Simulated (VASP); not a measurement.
**From an unnamed-code input to VASP: BiSb (strained database structure)**

Unnamed-code input

```yaml
crystal:
  lattice:
    - [2.1587959413, 1.2463814178, 3.8162872014]
    - [-2.1587959413, 1.2463814178, 3.8162872014]
    - [0.0, -2.4927628356, 3.8162872014]
  atoms:
    - { symbol: Sb, position: [0.7642176686, 0.7642176686, 0.7642176686] }
    - { symbol: Bi, position: [0.2357809814, 0.2357809814, 0.2357809814] }
kpoints:
  mp_grid: { grid: [8, 8, 8] }
  band_path:
    path:
      - [0.0, 0.0, 0.0]
      - [-0.5, -0.5, -0.5]
      - [-0.5, -0.2377763215, -0.7622236785]
      - [-0.2377763215, 0.2377763215, -0.5]
      - [0.0, 0.0, -0.5]
      - [0.0, 0.3688881607, -0.3688881607]
      - [-0.3688881607, 0.0, -0.6311118393]
      - [-0.5, 0.0, -0.5]
      - [-0.5, -0.4475552643, -0.5524447357]
      - [0.207031, 0.227865, 0.365885]
      - [-0.011719, 0.010417, -0.5]
    npoints: 1
hamiltonian:
  xc: pbe
scf:
  occupations: { method: fermi_dirac, width: 0.02 }
  n_extra_bands: 4
output:
  forces: true
  stress: true
  eigenvalues: true
```

Which VASP files do the same job?



INCAR

```
GGA = PE
IBRION = -1
ISIF = 2
SIGMA = 0.02
EDIFF = 1E-7
LASPH = .TRUE.
NELM = 120
ISMEAR = -1
LREAL = .FALSE.
NBANDS = 17
LWAVE = .FALSE.
PREC = Accurate
ENCUT = 520
LCHARG = .FALSE.
NSW = 0
```

KPOINTS

```
KPOINTS created by Atomic Simulation Environment
0
Gamma
8 8 8
0 0 0
```

KPOINTS_OPT

```
special points
11
Reciprocal
0.0000000000 0.0000000000 0.0000000000 1
-0.5000000000 -0.5000000000 -0.5000000000 1
-0.5000000000 -0.2377763215 -0.7622236785 1
-0.2377763215 0.2377763215 -0.5000000000 1
0.0000000000 0.0000000000 -0.5000000000 1
0.0000000000 0.3688881607 -0.3688881607 1
-0.3688881607 0.0000000000 -0.6311118393 1
-0.5000000000 0.0000000000 -0.5000000000 1
-0.5000000000 -0.4475552643 -0.5524447357 1
0.2070310000 0.2278650000 0.3658850000 1
-0.0117190000 0.0104170000 -0.5000000000 1
```

POSCAR

```
Sb Bi
 1.0000000000000000
     2.1587959412696662    1.2463814178175132    3.8162872014000002
    -2.1587959412696662    1.2463814178175132    3.8162872014000002
     0.0000000000000000   -2.4927628356350264    3.8162872014000002
 Sb  Bi
   1   1
Cartesian
  0.0000000000000001  0.0000000000000000  8.7494223233199602
 -0.0000000000000000 -0.0000000000000000  2.6994238249168752
```

VASP ran with the recommended PBE PAW datasets (20 valence electrons in the cell). Other inputs would serve too.

```tsv
	unnamed code	VASP
gap between bands v and c	-0.15 eV (bands overlap: a metal)	-0.15 eV (bands overlap: a metal)
least direct gap	0.33 eV	0.33 eV
pressure	5.8 GPa	5.8 GPa
largest force	0.22 eV/Å	0.24 eV/Å
```

Each program uses its own PAW datasets. VASP's cell holds 20 valence electrons and the unnamed code's 30. The unnamed code's stress includes a Pulay correction; VASP's doesn't.

Cost: the PBE single point behind this (2 atoms in its input) took 58 s (wall time) on one MPI rank of Intel Xeon Platinum 8488C. Launch command: `mpirun -np 1 vasp_std`. The host was shared, so the time is rough.
